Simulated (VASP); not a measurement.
# ZnIn3 (Fm-3m) in VASP: a series of runs

The runs below take ZnIn3 through single point, with r2SCAN.

All numbers are computed with VASP 6.6.1; they aren't measurements. Logs are shortened: lines on timing, memory, paths and dates and some standing lists are left out, and cuts for length are marked.

### Step 1. Starting point

Symmetry: Fm-3m, No. 225, cubic system. The conventional cell has a = 7.381 Å, b = 7.381 Å, c = 7.381 Å, α = 90.00°, β = 90.00°, γ = 90.00°. Around Zn (site symmetry m-3m) lie 8 In at 3.20 Å. In (site symmetry -43m) is surrounded by 4 Zn at 3.20 Å and 4 In at 3.20 Å. In (site symmetry m-3m) has 8 In at 3.20 Å as nearest neighbours.

The cell comes from a database or a generator and needn't be the stable form of this composition.

### Step 2. Single point, r2SCAN

Input file POSCAR:

```
ZnIn3
1.0
    0.0000000000      3.6907300000      3.6907300000
    3.6907300000      0.0000000000      3.6907300000
    3.6907300000      3.6907300000      0.0000000000
Zn In
1 3
Direct
    0.0000000000      0.0000000000      0.0000000000
    0.2500000000      0.2500000000      0.2500000000
    0.7500000000      0.7500000000      0.7500000000
    0.5000000000      0.5000000000      0.5000000000
```

Input file INCAR.step1:

```
PREC = Accurate ; ENCUT = 520
ISMEAR = 1 ; SIGMA = 0.15
LREAL = False ; LASPH = True
NELM = 100 ; NBANDS = 34
GGA = PE ; ALGO = Normal
EDIFF = 1E-4 ; LWAVE = True
LCHARG = False
```

Input file INCAR.step2:

```
PREC = Accurate ; ENCUT = 520
EDIFF = 1E-7 ; ISMEAR = 1
SIGMA = 0.15 ; LREAL = False
LASPH = True ; NELM = 100
ALGO = Normal ; ISIF = 2
LWAVE = False ; LCHARG = False
METAGGA = R2SCAN ; LMIXTAU = True
NBANDS = 34 ; ISTART = 1
```

Input file KPOINTS:

```
regular mesh
0
Gamma
  5 5 5
```

Potentials or basis: VASP PAW PBE potentials, release 64 (Zn, In_d).

The run is started by

```
$ cat potpaw_PBE.64/Zn/POTCAR potpaw_PBE.64/In_d/POTCAR > POTCAR
$ cp INCAR.step1 INCAR
$ mpirun -np 1 vasp_std > vasp.out
$ cp INCAR.step2 INCAR
$ mpirun -np 1 vasp_std > vasp.out
```

OUTCAR:

```text
PREC = Accurate
   ENCUT = 520
   EDIFF = 1E-7
   ISMEAR = 1
   LREAL = False
   LASPH = True
   NELM = 100
   ISIF = 2
   METAGGA = R2SCAN
   ISTART = 1

 ion  position               nearest neighbor table
   1  0.000  0.000  0.000-   3 3.20   3 3.20   3 3.20   2 3.20   2 3.20   2 3.20   3 3.20   2 3.20

   2  0.250  0.250  0.250-   1 3.20   1 3.20   1 3.20   4 3.20   4 3.20   4 3.20   4 3.20   1 3.20
                             3 3.69   3 3.69   3 3.69   3 3.69   3 3.69   3 3.69
   3  0.750  0.750  0.750-   4 3.20   4 3.20   4 3.20   1 3.20   1 3.20   1 3.20   4 3.20   1 3.20
                             2 3.69   2 3.69   2 3.69   2 3.69   2 3.69   2 3.69
   4  0.500  0.500  0.500-   2 3.20   2 3.20   2 3.20   3 3.20   3 3.20   3 3.20   3 3.20   2 3.20

  LATTYP: Found a face centered cubic cell.
 ALAT       =     7.3814600000

  Lattice vectors:

 A1 = (   0.0000000000,   3.6907300000,   3.6907300000)
 A2 = (   3.6907300000,   0.0000000000,   3.6907300000)
 A3 = (   3.6907300000,   3.6907300000,   0.0000000000)

Analysis of symmetry for initial positions (statically):
=====================================================================
 Subroutine PRICEL returns:
 Original cell was already a primitive cell.

 Routine SETGRP: Setting up the symmetry group for a
 face centered cubic supercell.

 Subroutine GETGRP returns: Found 48 space group operations
 (whereof 48 operations were pure point group operations)
 out of a pool of 48 trial point group operations.

The static configuration has the point symmetry O_h .

Analysis of symmetry for dynamics (positions and initial velocities):
=====================================================================
 Subroutine PRICEL returns:
 Original cell was already a primitive cell.

 Routine SETGRP: Setting up the symmetry group for a
 face centered cubic supercell.

 Subroutine GETGRP returns: Found 48 space group operations
 (whereof 48 operations were pure point group operations)
 out of a pool of 48 trial point group operations.

The dynamic configuration has the point symmetry O_h .

 Subroutine INISYM returns: Found 48 space group operations
 (whereof 48 operations are pure point group operations),
 and found     1 'primitive' translations

----------------------------------------------------------------------------------------

                                     Primitive cell

  volume of cell :     100.5465

  direct lattice vectors                    reciprocal lattice vectors
     0.000000000  3.690730000  3.690730000    -0.135474554  0.135474554  0.135474554
     3.690730000  0.000000000  3.690730000     0.135474554 -0.135474554  0.135474554
     3.690730000  3.690730000  0.000000000     0.135474554  0.135474554 -0.135474554

  length of vectors
     5.219480421  5.219480421  5.219480421     0.234648810  0.234648810  0.234648810

  position of ions in fractional coordinates (direct lattice)
     0.000000000  0.000000000  0.000000000
     0.250000000  0.250000000  0.250000000
     0.750000000  0.750000000  0.750000000
     0.500000000  0.500000000  0.500000000

  ion indices of the primitive-cell ions
   primitive index   ion index
                 1           1
                 2           2
                 3           3
                 4           4

----------------------------------------------------------------------------------------

 KPOINTS: regular mesh

Automatic generation of k-mesh.
 Grid dimensions read from file:
 generate k-points for:    5    5    5

 Generating k-lattice:

  Cartesian coordinates                     Fractional coordinates (reciprocal lattice)
    -0.027094911  0.027094911  0.027094911     0.200000000  0.000000000  0.000000000
     0.027094911 -0.027094911  0.027094911     0.000000000  0.200000000  0.000000000
     0.027094911  0.027094911 -0.027094911     0.000000000  0.000000000  0.200000000

  Length of vectors
     0.046929762  0.046929762  0.046929762

  Shift w.r.t. Gamma in fractional coordinates (k-lattice)
     0.000000000  0.000000000  0.000000000

 Subroutine IBZKPT returns following result:
 ===========================================

 Found     10 irreducible k-points:

 Following reciprocal coordinates:
            Coordinates               Weight
  0.000000  0.000000  0.000000      1.000000
  0.200000  0.000000  0.000000      8.000000
  0.400000  0.000000  0.000000      8.000000
  0.200000  0.200000  0.000000      6.000000
  0.400000  0.200000  0.000000     24.000000
 -0.400000  0.200000  0.000000     24.000000
 -0.200000  0.200000  0.000000     12.000000
  0.400000  0.400000  0.000000      6.000000
 -0.400000  0.400000  0.000000     12.000000
 -0.400000  0.400000  0.200000     24.000000
   k-points           NKPTS =     10   k-points in BZ     NKDIM =     10   number of bands    NBANDS=     34
   number of dos      NEDOS =    301   number of ions     NIONS =      4
   total plane-waves  NPLWV =  64000
   dimension x,y,z NGX =    40 NGY =   40 NGZ =   40
   dimension x,y,z NGXF=    80 NGYF=   80 NGZF=   80
   ions per type =               1   3
   NGX,Y,Z   is equivalent  to a cutoff of  12.74, 12.74, 12.74 a.u.
   NGXF,Y,Z  is equivalent  to a cutoff of  25.48, 25.48, 25.48 a.u.
 SYSTEM =  unknown system
   PREC   = accura    normal or accurate (medium, high low for compatibility)
   ISTART =      1    job   : 0-new  1-cont  2-samecut
   ICHARG =      0    charge: 1-file 2-atom 10-const
   ISPIN  =      1    spin polarized calculation?
   LNONCOLLINEAR =      F non collinear calculations
   LSORBIT =      F    spin-orbit coupling
   LASPH  =      T    aspherical Exc in radial PAW
   ENCUT  =  520.0 eV  38.22 Ry    6.18 a.u.   9.70  9.70  9.70*2*pi/ulx,y,z
   NELM   =    100;   NELMIN=  2; NELMDL=  0     # of ELM steps
   EDIFF  = 0.1E-06   stopping-criterion for ELM
   LREAL  =      F    real-space projection
   EDIFFG = 0.1E-05   stopping-criterion for IOM
   NSW    =      0    number of steps for IOM
   IBRION =     -1    ionic relax: 0-MD 1-quasi-New 2-CG
   NFREE  =      0    steps in history (QN), initial steepest desc. (CG)
   ISIF   =      2    stress and relaxation
   ISYM   =      2    0-nonsym 1-usesym 2-fastsym
   POTIM  = 0.5000    time-step for ionic-motion
   TEBEG  =    0.0;   TEEND  =   0.0 temperature during run
   PSTRESS=    0.0 pullay stress
   NELECT =      51.0000    total number of electrons
   NUPDOWN=      -1.0000    fix difference up-down
   EMIN   =  10.00;   EMAX   =-10.00  energy-range for DOS
   EFERMI =   0.00;   METHOD = LEGACY
   ISMEAR =     1;   SIGMA  =   0.15  broadening in eV -4-tet -1-fermi 0-gaus
   EFERMI_NEDOS =   21; number of points for ismear=-14 and -15
   IALGO  =     38    algorithm
   IMIX   =      4    mixing-type and parameters
     AMIX     =   0.40;   BMIX     =  1.00
     AMIX_MAG =   1.60;   BMIX_MAG =  1.00
  volume/ion in A,a.u.               =      25.14       169.63
  Fermi-wavevector in a.u.,A,eV,Ry     =   1.305597  2.467221 23.192282  1.704585
  Thomas-Fermi vector in A             =   2.436456
   LORBIT       =      0    0 simple, 1 ext, 2 COOP (PROOUT), +10 PAW based schemes
   METAGGA = R2SCAN    functional components
   LHFCALC =     F    Hartree Fock is set to
   AEXX    =    0.0000 exact exchange contribution
   IVDW    =     0    specifies the selected vdW correction
   LEPSILON=     F    determine dielectric tensor
   LRPA    =     F    only Hartree local field effects (RPA)
 non-spin polarized calculation
 Methfessel and Paxton  Order N= 1 SIGMA  =   0.15
  energy-cutoff  :      520.00
  volume of cell :      100.55
 maximum number of plane-waves:      2733
   NGX = 19   NGY = 19   NGZ = 19

 number of electron      51.0000015 magnetization

 Free energy of the ion-electron system (eV)
  ---------------------------------------------------
  ext. energy  EPLUGINS =         0.00000000
  ---------------------------------------------------
  free energy    TOTEN  =       -75.83758348 eV

  energy without entropy =      -75.81980958  energy(sigma->0) =      -75.83165884

 E-fermi :   6.0673     XC(G=0): -10.9625

 val. band max:        6.0030024515   @ k =   0.2000   0.0000   0.0000
 cond. band min:       6.0787042584   @ k =   0.4000   0.2000   0.0000
 fundamental gap:      0.0757018068
 Fermi energy:         6.0673308702

 k-point     1 :       0.0000    0.0000    0.0000
  band No.  band energies     occupation
      1      -9.2742      2.00000
      2      -9.2742      2.00000
      3      -9.2456      2.00000
      4      -9.2456      2.00000
      5      -9.2456      2.00000
      6      -9.1106      2.00000
[... 26 lines left out ...]
     33       8.1740     -0.00000
     34      12.0771      0.00000

 k-point     2 :       0.2000    0.0000    0.0000
  band No.  band energies     occupation
      1      -9.2684      2.00000
      2      -9.2684      2.00000
      3      -9.2656      2.00000
      4      -9.2449      2.00000
      5      -9.2449      2.00000
      6      -9.0872      2.00000
[... 26 lines left out ...]
     33      10.9679      0.00000
     34      13.4745      0.00000

 k-point     3 :       0.4000    0.0000    0.0000
  band No.  band energies     occupation
      1      -9.2963      2.00000
      2      -9.2963      2.00000
      3      -9.2579      2.00000
      4      -9.1824      2.00000
      5      -9.1824      2.00000
      6      -9.0545      2.00000
[... 26 lines left out ...]
     33      13.4882      0.00000
     34      13.4882      0.00000
[... 186 lines left out ...]
 k-point     9 :      -0.4000    0.4000    0.0000
  band No.  band energies     occupation
      1      -9.3113      2.00000
      2      -9.2984      2.00000
      3      -9.2570      2.00000
      4      -9.2146      2.00000
      5      -9.1167      2.00000
      6      -9.1009      2.00000
[... 26 lines left out ...]
     33      13.5994      0.00000
     34      14.1860      0.00000

 k-point    10 :      -0.4000    0.4000    0.2000
  band No.  band energies     occupation
      1      -9.3033      2.00000
      2      -9.2959      2.00000
      3      -9.2644      2.00000
      4      -9.1965      2.00000
      5      -9.1541      2.00000
      6      -9.0817      2.00000
[... 26 lines left out ...]
     33      13.1469      0.00000
     34      14.4896      0.00000

------------------------ aborting loop because EDIFF is reached ----------------------------------------

  FORCE on cell =-STRESS in cart. coord.  units (eV):
  Direction    XX          YY          ZZ          XY          YZ          ZX
  --------------------------------------------------------------------------------------
  -------------------------------------------------------------------------------------
  Total       -1.1597523     -1.1597523     -1.1597523     -0.0000000      0.0000000     -0.0000000
  in kB      -18.4802995    -18.4802995    -18.4802995     -0.0000000      0.0000000     -0.0000000
  external PRESSURE =     -18.4802995 kB  Pullay stress =       0.0000000 kB

 VOLUME and BASIS-vectors are now :
 -----------------------------------------------------------------------------
  energy-cutoff  :      520.00
  volume of cell :      100.55
      direct lattice vectors                 reciprocal lattice vectors
     0.000000000  3.690730000  3.690730000    -0.135474554  0.135474554  0.135474554
     3.690730000  0.000000000  3.690730000     0.135474554 -0.135474554  0.135474554
     3.690730000  3.690730000  0.000000000     0.135474554  0.135474554 -0.135474554

 POSITION                                       TOTAL-FORCE (eV/Angst)
 -----------------------------------------------------------------------------------
      0.00000      0.00000      0.00000         0.000000      0.000000     -0.000000
      1.84536      1.84536      1.84536        -0.000000      0.000000      0.000000
      5.53609      5.53609      5.53609        -0.000000     -0.000000      0.000000
      3.69073      3.69073      3.69073         0.000000      0.000000     -0.000000
 -----------------------------------------------------------------------------------
    total drift:                               -0.000000      0.000000      0.000000

  FREE ENERGIE OF THE ION-ELECTRON SYSTEM (eV)
  ---------------------------------------------------
  free  energy   TOTEN  =       -75.8375834776 eV

  energy  without entropy=      -75.8198095771  energy(sigma->0) =      -75.83165884
```

It took 3 min on 1 thread of AMD EPYC 7R13 (Zen 3), shared host; peak memory 0.23 GiB.

Results:

| Item | Value |
| --- | --- |
| Free energy | -75.8376 eV |
| Pressure | -1.8 GPa |
| Band gap on the k mesh | none (metal or under the smearing width) |

Caveat: the PAW data sets were made with another functional, which shifts forces and pressure a little.

### Step 3. Single point, r2SCAN

POSCAR is that of step 2.

Input file INCAR.step1:

```
ALGO = Normal
EDIFF = 1E-4
ENCUT = 520
GGA = PE
ISMEAR = 1
LASPH = T
LCHARG = F
LREAL = F
LWAVE = T
NBANDS = 34
NELM = 100
PREC = Accurate
SIGMA = 0.25
```

Input file INCAR.step2:

```
ALGO = Normal
EDIFF = 1E-7
ENCUT = 520
ISIF = 2
ISMEAR = 1
ISTART = 1
LASPH = T
LCHARG = F
LMIXTAU = T
LREAL = F
LWAVE = F
METAGGA = R2SCAN
NBANDS = 34
NELM = 100
PREC = Accurate
SIGMA = 0.25
```

Input file KPOINTS:

```
k-points
0
Gamma
  5 5 5
```

Potentials or basis: VASP PAW PBE potentials, release 64 (Zn, In_d).

The run is started by

```
$ cat potpaw_PBE.64/Zn/POTCAR potpaw_PBE.64/In_d/POTCAR > POTCAR
$ cp INCAR.step1 INCAR
$ mpirun -np 1 vasp_std > vasp.out
$ cp INCAR.step2 INCAR
$ mpirun -np 1 vasp_std > vasp.out
```

Run time: 2.9 min. Hardware: 1 thread of AMD EPYC 7R13 (Zen 3), shared host; peak memory 0.23 GiB.

Results (log left out):

| Item | Value |
| --- | --- |
| Free energy | -75.8486 eV |
| Pressure | -2.0 GPa |
| Band gap on the k mesh | none (metal or under the smearing width) |

Levels at points of the mesh, in eV from the Fermi level:
```tsv
k point	band 22	band 23	band 24	band 25	band 26	band 27	band 28	band 29
(0.00, 0.00, 0.00)	-1.94	-1.35	0.37	0.37	0.37	0.59	0.59	0.59
```

Caveat: the PAW data sets were made with another functional, which shifts forces and pressure a little.
